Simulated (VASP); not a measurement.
# Ta2N (P-3m1) in VASP: further runs, part 6 of 9

VASP 6.6.1. The steps go on from the part before.

### Step 57. Equation of state, PBE, 13.21 Å³/atom

The input, INCAR:

```
SYSTEM = Ta2N
ADDGRID  = .FALSE.      
ALGO     = Normal         ! electronic algorithm
EDIFF    = 1E-7           ! SCF threshold, eV
ENCUT    = 460            ! plane-wave cutoff, eV
GGA      = PE             ! functional
ISIF     = 2              ! what is computed and relaxed
ISMEAR   = 0              ! smearing method
LASPH    = .TRUE.         ! aspherical terms in the spheres
LCHARG   = .FALSE.        ! write CHGCAR
LREAL    = .FALSE.        ! projectors in reciprocal space
LWAVE    = .FALSE.        ! write WAVECAR
NELM     = 100            ! most SCF steps
PREC     = Normal         ! precision mode
SIGMA    = 0.05           ! smearing width, eV
```

The input, KPOINTS:

```
k-points
0
G
  6 6 4
  0 0 0
```

The input, POSCAR:

```
Ta2N
1.0
    3.0814163106      0.0000000000      0.0000000000
   -1.5407081553      2.6685848045      0.0000000000
    0.0000000000      0.0000000000      4.8206473235
Ta N
2 1
Direct
    0.3333333333      0.6666666667      0.2547110000
    0.6666666667      0.3333333333      0.7452890000
    0.0000000000      0.0000000000      0.0000000000
```

Potentials or basis: VASP PAW PBE potentials, release 64 (Ta_pv, N).

Run with:

```console
$ cat potpaw_PBE.64/Ta_pv/POTCAR potpaw_PBE.64/N/POTCAR > POTCAR
$ mpirun -np 1 vasp_std > vasp.out
```

Run time: 12 s. Hardware: 1 thread of AMD EPYC 7R43 (Zen 3), shared host; peak memory 0.1 GiB.

These settings aren't checked as converged: the numbers below hold their error.

What came out:

- Free energy: -34.3483 eV
- Pressure: 8.0 GPa
- Largest force: 0.084 eV/Å
- Band gap on the k mesh: none (metal or under the smearing width)

Caveat: the k mesh is coarse (spacing up to 0.39 Å⁻¹), so the values aren't converged; the cutoff is under 1.25 times the usual one of these potentials, so pressure, stress and relaxed cells hold a basis-set (Pulay) error.

### Step 58. Equation of state, PBE, 14.03 Å³/atom

INCAR is that of step 57.

KPOINTS is that of step 57.

The input, POSCAR:

```
Ta2N
1.0
    3.1436839215      0.0000000000      0.0000000000
   -1.5718419607      2.7225101374      0.0000000000
    0.0000000000      0.0000000000      4.9180603835
Ta N
2 1
Direct
    0.3333333333      0.6666666667      0.2547110000
    0.6666666667      0.3333333333      0.7452890000
    0.0000000000      0.0000000000      0.0000000000
```

Run with:

```console
$ cat potpaw_PBE.64/Ta_pv/POTCAR potpaw_PBE.64/N/POTCAR > POTCAR
$ mpirun -np 1 vasp_std > vasp.out
```

Wall time 13 s (1 thread of AMD EPYC 7R43 (Zen 3), shared host); peak memory 0.09 GiB.

These settings aren't checked as converged: the numbers below hold their error.

Results:

```yaml
Free_energy: -34.3419 eV
Pressure: -8.8 GPa
Largest_force: 0.407 eV/Å
Band_gap_on_the_k_mesh: none (metal or under the smearing width)
```

Caveat: the k mesh is coarse (spacing up to 0.38 Å⁻¹), so the values aren't converged; the cutoff is under 1.25 times the usual one of these potentials, so pressure, stress and relaxed cells hold a basis-set (Pulay) error.

### Step 59. Equation of state, PBE, 13.21 Å³/atom

Changes to INCAR since step 58:

```diff
@@ -10,6 +10,6 @@
 LCHARG   = .FALSE.        ! write CHGCAR
-LREAL    = .FALSE.        ! projectors in reciprocal space
+LREAL    = Auto         
 LWAVE    = .FALSE.        ! write WAVECAR
 NELM     = 100            ! most SCF steps
-PREC     = Normal         ! precision mode
+PREC     = Accurate       ! precision mode
 SIGMA    = 0.05           ! smearing width, eV
```

KPOINTS is that of step 58.

The input, POSCAR:

```
Ta2N
1.0
    3.0814163106      0.0000000000      0.0000000000
   -1.5407081553      2.6685848045      0.0000000000
    0.0000000000      0.0000000000      4.8206473235
Ta N
2 1
Direct
    0.3333333333      0.6666666667      0.2547110000
    0.6666666667      0.3333333333      0.7452890000
    0.0000000000      0.0000000000      0.0000000000
```

Run with:

```console
$ cat potpaw_PBE.64/Ta_pv/POTCAR potpaw_PBE.64/N/POTCAR > POTCAR
$ mpirun -np 1 vasp_std > vasp.out
```

It took 54 s on 1 thread of AMD EPYC 7R43 (Zen 3), shared host; peak memory 0.12 GiB.

These settings aren't checked as converged: the numbers below hold their error.

Results:

```yaml
Free_energy: -34.3487 eV
Pressure: 8.0 GPa
Largest_force: 0.084 eV/Å
Band_gap_on_the_k_mesh: none (metal or under the smearing width)
```

Caveat: the k mesh is coarse (spacing up to 0.39 Å⁻¹), so the values aren't converged; the cutoff is under 1.25 times the usual one of these potentials, so pressure, stress and relaxed cells hold a basis-set (Pulay) error.

### Step 60. Equation of state, PBE, 14.03 Å³/atom

INCAR is that of step 59.

KPOINTS is that of step 59.

The input, POSCAR:

```
Ta2N
1.0
    3.1436839215      0.0000000000      0.0000000000
   -1.5718419607      2.7225101374      0.0000000000
    0.0000000000      0.0000000000      4.9180603835
Ta N
2 1
Direct
    0.3333333333      0.6666666667      0.2547110000
    0.6666666667      0.3333333333      0.7452890000
    0.0000000000      0.0000000000      0.0000000000
```

Potentials or basis: VASP PAW PBE potentials, release 64 (Ta_pv, N).

Run with:

```console
$ cat potpaw_PBE.64/Ta_pv/POTCAR potpaw_PBE.64/N/POTCAR > POTCAR
$ mpirun -np 1 vasp_std > vasp.out
```

It took 50 s on 1 thread of AMD EPYC 7R43 (Zen 3), shared host; peak memory 0.12 GiB.

These settings aren't checked as converged: the numbers below hold their error.

What came out:

| Property | Result |
| --- | --- |
| Free energy | -34.3419 eV |
| Pressure | -8.8 GPa |
| Largest force | 0.407 eV/Å |
| Band gap on the k mesh | none (metal or under the smearing width) |

Caveat: the k mesh is coarse (spacing up to 0.38 Å⁻¹), so the values aren't converged; the cutoff is under 1.25 times the usual one of these potentials, so pressure, stress and relaxed cells hold a basis-set (Pulay) error.

### Step 61. Equation of state, PBE, 13.21 Å³/atom

Changes to INCAR since step 60:

```diff
@@ -3,3 +3,3 @@
 ALGO     = Normal         ! electronic algorithm
-EDIFF    = 1E-7           ! SCF threshold, eV
+EDIFF    = 0.01           ! SCF threshold, eV
 ENCUT    = 460            ! plane-wave cutoff, eV
@@ -10,3 +10,3 @@
 LCHARG   = .FALSE.        ! write CHGCAR
-LREAL    = Auto         
+LREAL    = .FALSE.        ! projectors in reciprocal space
 LWAVE    = .FALSE.        ! write WAVECAR
```

KPOINTS is that of step 60.

The input, POSCAR:

```
Ta2N
1.0
    3.0814163106      0.0000000000      0.0000000000
   -1.5407081553      2.6685848045      0.0000000000
    0.0000000000      0.0000000000      4.8206473235
Ta N
2 1
Direct
    0.3333333333      0.6666666667      0.2547110000
    0.6666666667      0.3333333333      0.7452890000
    0.0000000000      0.0000000000      0.0000000000
```

Run with:

```console
$ cat potpaw_PBE.64/Ta_pv/POTCAR potpaw_PBE.64/N/POTCAR > POTCAR
$ mpirun -np 1 vasp_std > vasp.out
```

Run time: 14 s. Hardware: 1 thread of AMD EPYC 7R43 (Zen 3), shared host; peak memory 0.12 GiB.

The run converged, but some of its settings lie outside the range that counts as converged, so its numbers aren't taken as properties of the crystal.

What came out:

- Free energy: -34.3481 eV
- Pressure: 8.9 GPa
- Largest force: 0.075 eV/Å
- Band gap on the k mesh: none (metal or under the smearing width)

Caveat: the k mesh is coarse (spacing up to 0.39 Å⁻¹), so the values aren't converged; the cutoff is under 1.25 times the usual one of these potentials, so pressure, stress and relaxed cells hold a basis-set (Pulay) error.

### Step 62. Equation of state, PBE, 14.03 Å³/atom

INCAR is that of step 61.

KPOINTS is that of step 61.

The input, POSCAR:

```
Ta2N
1.0
    3.1436839215      0.0000000000      0.0000000000
   -1.5718419607      2.7225101374      0.0000000000
    0.0000000000      0.0000000000      4.9180603835
Ta N
2 1
Direct
    0.3333333333      0.6666666667      0.2547110000
    0.6666666667      0.3333333333      0.7452890000
    0.0000000000      0.0000000000      0.0000000000
```

Run with:

```console
$ cat potpaw_PBE.64/Ta_pv/POTCAR potpaw_PBE.64/N/POTCAR > POTCAR
$ mpirun -np 1 vasp_std > vasp.out
```

Wall time 20 s (1 thread of AMD EPYC 7R43 (Zen 3), shared host); peak memory 0.12 GiB.

These settings aren't checked as converged: the numbers below hold their error.

What came out:

```
Free energy            : -34.3413 eV
Pressure               : -7.9 GPa
Largest force          : 0.400 eV/Å
Band gap on the k mesh : none (metal or under the smearing width)
```

Caveat: the k mesh is coarse (spacing up to 0.38 Å⁻¹), so the values aren't converged; the cutoff is under 1.25 times the usual one of these potentials, so pressure, stress and relaxed cells hold a basis-set (Pulay) error.

### Step 63. Equation of state, PBE, 13.21 Å³/atom

Changes to INCAR since step 62:

```diff
@@ -3,3 +3,3 @@
 ALGO     = Normal         ! electronic algorithm
-EDIFF    = 0.01           ! SCF threshold, eV
+EDIFF    = 0.001          ! SCF threshold, eV
 ENCUT    = 460            ! plane-wave cutoff, eV
```

KPOINTS is that of step 62.

The input, POSCAR:

```
Ta2N
1.0
    3.0814163106      0.0000000000      0.0000000000
   -1.5407081553      2.6685848045      0.0000000000
    0.0000000000      0.0000000000      4.8206473235
Ta N
2 1
Direct
    0.3333333333      0.6666666667      0.2547110000
    0.6666666667      0.3333333333      0.7452890000
    0.0000000000      0.0000000000      0.0000000000
```

Potentials or basis: VASP PAW PBE potentials, release 64 (Ta_pv, N).

Run with:

```console
$ cat potpaw_PBE.64/Ta_pv/POTCAR potpaw_PBE.64/N/POTCAR > POTCAR
$ mpirun -np 1 vasp_std > vasp.out
```

Run time: 18 s. Hardware: 1 thread of AMD EPYC 7R43 (Zen 3), shared host; peak memory 0.12 GiB.

These settings aren't checked as converged: the numbers below hold their error.

Results:

```yaml
Free_energy: -34.3478 eV
Pressure: 8.2 GPa
Largest_force: 0.096 eV/Å
Band_gap_on_the_k_mesh: none (metal or under the smearing width)
```

Caveat: the k mesh is coarse (spacing up to 0.39 Å⁻¹), so the values aren't converged; the cutoff is under 1.25 times the usual one of these potentials, so pressure, stress and relaxed cells hold a basis-set (Pulay) error.

### Step 64. Equation of state, PBE, 14.03 Å³/atom

INCAR is that of step 63.

KPOINTS is that of step 63.

The input, POSCAR:

```
Ta2N
1.0
    3.1436839215      0.0000000000      0.0000000000
   -1.5718419607      2.7225101374      0.0000000000
    0.0000000000      0.0000000000      4.9180603835
Ta N
2 1
Direct
    0.3333333333      0.6666666667      0.2547110000
    0.6666666667      0.3333333333      0.7452890000
    0.0000000000      0.0000000000      0.0000000000
```

Run with:

```console
$ cat potpaw_PBE.64/Ta_pv/POTCAR potpaw_PBE.64/N/POTCAR > POTCAR
$ mpirun -np 1 vasp_std > vasp.out
```

Wall time 22 s (1 thread of AMD EPYC 7R43 (Zen 3), shared host); peak memory 0.11 GiB.

These settings aren't checked as converged: the numbers below hold their error.

What came out:

```
Free energy            : -34.3408 eV
Pressure               : -8.8 GPa
Largest force          : 0.405 eV/Å
Band gap on the k mesh : none (metal or under the smearing width)
```

Caveat: the k mesh is coarse (spacing up to 0.38 Å⁻¹), so the values aren't converged; the cutoff is under 1.25 times the usual one of these potentials, so pressure, stress and relaxed cells hold a basis-set (Pulay) error.

### Step 65. Equation of state, PBE, 13.21 Å³/atom

Changes to INCAR since step 64:

```diff
@@ -3,3 +3,3 @@
 ALGO     = Normal         ! electronic algorithm
-EDIFF    = 0.001          ! SCF threshold, eV
+EDIFF    = 1E-4           ! SCF threshold, eV
 ENCUT    = 460            ! plane-wave cutoff, eV
```

KPOINTS is that of step 64.

The input, POSCAR:

```
Ta2N
1.0
    3.0814163106      0.0000000000      0.0000000000
   -1.5407081553      2.6685848045      0.0000000000
    0.0000000000      0.0000000000      4.8206473235
Ta N
2 1
Direct
    0.3333333333      0.6666666667      0.2547110000
    0.6666666667      0.3333333333      0.7452890000
    0.0000000000      0.0000000000      0.0000000000
```

Run with:

```console
$ cat potpaw_PBE.64/Ta_pv/POTCAR potpaw_PBE.64/N/POTCAR > POTCAR
$ mpirun -np 1 vasp_std > vasp.out
```

It took 15 s on 1 thread of AMD EPYC 7R43 (Zen 3), shared host; peak memory 0.12 GiB.

These settings aren't checked as converged: the numbers below hold their error.

Results:

```yaml
Free_energy: -34.3476 eV
Pressure: 7.9 GPa
Largest_force: 0.084 eV/Å
Band_gap_on_the_k_mesh: none (metal or under the smearing width)
```

Caveat: the k mesh is coarse (spacing up to 0.39 Å⁻¹), so the values aren't converged; the cutoff is under 1.25 times the usual one of these potentials, so pressure, stress and relaxed cells hold a basis-set (Pulay) error.

### Step 66. Equation of state, PBE, 14.03 Å³/atom

INCAR is that of step 65.

KPOINTS is that of step 65.

The input, POSCAR:

```
Ta2N
1.0
    3.1436839215      0.0000000000      0.0000000000
   -1.5718419607      2.7225101374      0.0000000000
    0.0000000000      0.0000000000      4.9180603835
Ta N
2 1
Direct
    0.3333333333      0.6666666667      0.2547110000
    0.6666666667      0.3333333333      0.7452890000
    0.0000000000      0.0000000000      0.0000000000
```

Potentials or basis: VASP PAW PBE potentials, release 64 (Ta_pv, N).

Run with:

```console
$ cat potpaw_PBE.64/Ta_pv/POTCAR potpaw_PBE.64/N/POTCAR > POTCAR
$ mpirun -np 1 vasp_std > vasp.out
```

It took 16 s on 1 thread of AMD EPYC 7R43 (Zen 3), shared host; peak memory 0.12 GiB.

The run converged, but some of its settings lie outside the range that counts as converged, so its numbers aren't taken as properties of the crystal.

What came out:

* Free energy: -34.3408 eV
* Pressure: -8.9 GPa
* Largest force: 0.406 eV/Å
* Band gap on the k mesh: none (metal or under the smearing width)

Caveat: the k mesh is coarse (spacing up to 0.38 Å⁻¹), so the values aren't converged; the cutoff is under 1.25 times the usual one of these potentials, so pressure, stress and relaxed cells hold a basis-set (Pulay) error.

### Step 67. Equation of state, PBE, 13.21 Å³/atom

Changes to INCAR since step 66:

```diff
@@ -3,3 +3,3 @@
 ALGO     = Normal         ! electronic algorithm
-EDIFF    = 1E-4           ! SCF threshold, eV
+EDIFF    = 1E-5           ! SCF threshold, eV
 ENCUT    = 460            ! plane-wave cutoff, eV
```

KPOINTS is that of step 66.

The input, POSCAR:

```
Ta2N
1.0
    3.0814163106      0.0000000000      0.0000000000
   -1.5407081553      2.6685848045      0.0000000000
    0.0000000000      0.0000000000      4.8206473235
Ta N
2 1
Direct
    0.3333333333      0.6666666667      0.2547110000
    0.6666666667      0.3333333333      0.7452890000
    0.0000000000      0.0000000000      0.0000000000
```

Run with:

```console
$ cat potpaw_PBE.64/Ta_pv/POTCAR potpaw_PBE.64/N/POTCAR > POTCAR
$ mpirun -np 1 vasp_std > vasp.out
```

Wall time 19 s (1 thread of AMD EPYC 7R43 (Zen 3), shared host); peak memory 0.12 GiB.

The run converged, but some of its settings lie outside the range that counts as converged, so its numbers aren't taken as properties of the crystal.

Results:

```
Free energy            : -34.3476 eV
Pressure               : 8.0 GPa
Largest force          : 0.085 eV/Å
Band gap on the k mesh : none (metal or under the smearing width)
```

Caveat: the k mesh is coarse (spacing up to 0.39 Å⁻¹), so the values aren't converged; the cutoff is under 1.25 times the usual one of these potentials, so pressure, stress and relaxed cells hold a basis-set (Pulay) error.

### Step 68. Equation of state, PBE, 14.03 Å³/atom

INCAR is that of step 67.

KPOINTS is that of step 67.

The input, POSCAR:

```
Ta2N
1.0
    3.1436839215      0.0000000000      0.0000000000
   -1.5718419607      2.7225101374      0.0000000000
    0.0000000000      0.0000000000      4.9180603835
Ta N
2 1
Direct
    0.3333333333      0.6666666667      0.2547110000
    0.6666666667      0.3333333333      0.7452890000
    0.0000000000      0.0000000000      0.0000000000
```

Run with:

```console
$ cat potpaw_PBE.64/Ta_pv/POTCAR potpaw_PBE.64/N/POTCAR > POTCAR
$ mpirun -np 1 vasp_std > vasp.out
```

Wall time 20 s (1 thread of AMD EPYC 7R43 (Zen 3), shared host); peak memory 0.12 GiB.

These settings aren't checked as converged: the numbers below hold their error.

Results:

* Free energy: -34.3408 eV
* Pressure: -8.8 GPa
* Largest force: 0.408 eV/Å
* Band gap on the k mesh: none (metal or under the smearing width)

Caveat: the k mesh is coarse (spacing up to 0.38 Å⁻¹), so the values aren't converged; the cutoff is under 1.25 times the usual one of these potentials, so pressure, stress and relaxed cells hold a basis-set (Pulay) error.

### Step 69. Equation of state, PBE, 13.21 Å³/atom

Changes to INCAR since step 68:

```diff
@@ -3,3 +3,3 @@
 ALGO     = Normal         ! electronic algorithm
-EDIFF    = 1E-5           ! SCF threshold, eV
+EDIFF    = 1E-6           ! SCF threshold, eV
 ENCUT    = 460            ! plane-wave cutoff, eV
```

KPOINTS is that of step 68.

The input, POSCAR:

```
Ta2N
1.0
    3.0814163106      0.0000000000      0.0000000000
   -1.5407081553      2.6685848045      0.0000000000
    0.0000000000      0.0000000000      4.8206473235
Ta N
2 1
Direct
    0.3333333333      0.6666666667      0.2547110000
    0.6666666667      0.3333333333      0.7452890000
    0.0000000000      0.0000000000      0.0000000000
```

Potentials or basis: VASP PAW PBE potentials, release 64 (Ta_pv, N).

Run with:

```console
$ cat potpaw_PBE.64/Ta_pv/POTCAR potpaw_PBE.64/N/POTCAR > POTCAR
$ mpirun -np 1 vasp_std > vasp.out
```

Wall time 36 s (1 thread of AMD EPYC 7R43 (Zen 3), shared host); peak memory 0.12 GiB.

These settings aren't checked as converged: the numbers below hold their error.

What came out:

- Free energy: -34.3476 eV
- Pressure: 8.0 GPa
- Largest force: 0.084 eV/Å
- Band gap on the k mesh: none (metal or under the smearing width)

Caveat: the k mesh is coarse (spacing up to 0.39 Å⁻¹), so the values aren't converged; the cutoff is under 1.25 times the usual one of these potentials, so pressure, stress and relaxed cells hold a basis-set (Pulay) error.

### Step 70. Equation of state, PBE, 14.03 Å³/atom

INCAR is that of step 69.

KPOINTS is that of step 69.

The input, POSCAR:

```
Ta2N
1.0
    3.1436839215      0.0000000000      0.0000000000
   -1.5718419607      2.7225101374      0.0000000000
    0.0000000000      0.0000000000      4.9180603835
Ta N
2 1
Direct
    0.3333333333      0.6666666667      0.2547110000
    0.6666666667      0.3333333333      0.7452890000
    0.0000000000      0.0000000000      0.0000000000
```

Run with:

```console
$ cat potpaw_PBE.64/Ta_pv/POTCAR potpaw_PBE.64/N/POTCAR > POTCAR
$ mpirun -np 1 vasp_std > vasp.out
```

Wall time 22 s (1 thread of AMD EPYC 7R43 (Zen 3), shared host); peak memory 0.12 GiB.

The run converged, but some of its settings lie outside the range that counts as converged, so its numbers aren't taken as properties of the crystal.

What came out:

```yaml
Free_energy: -34.3408 eV
Pressure: -8.8 GPa
Largest_force: 0.407 eV/Å
Band_gap_on_the_k_mesh: none (metal or under the smearing width)
```

Caveat: the k mesh is coarse (spacing up to 0.38 Å⁻¹), so the values aren't converged; the cutoff is under 1.25 times the usual one of these potentials, so pressure, stress and relaxed cells hold a basis-set (Pulay) error.

(Continued in part 7 of 9.)
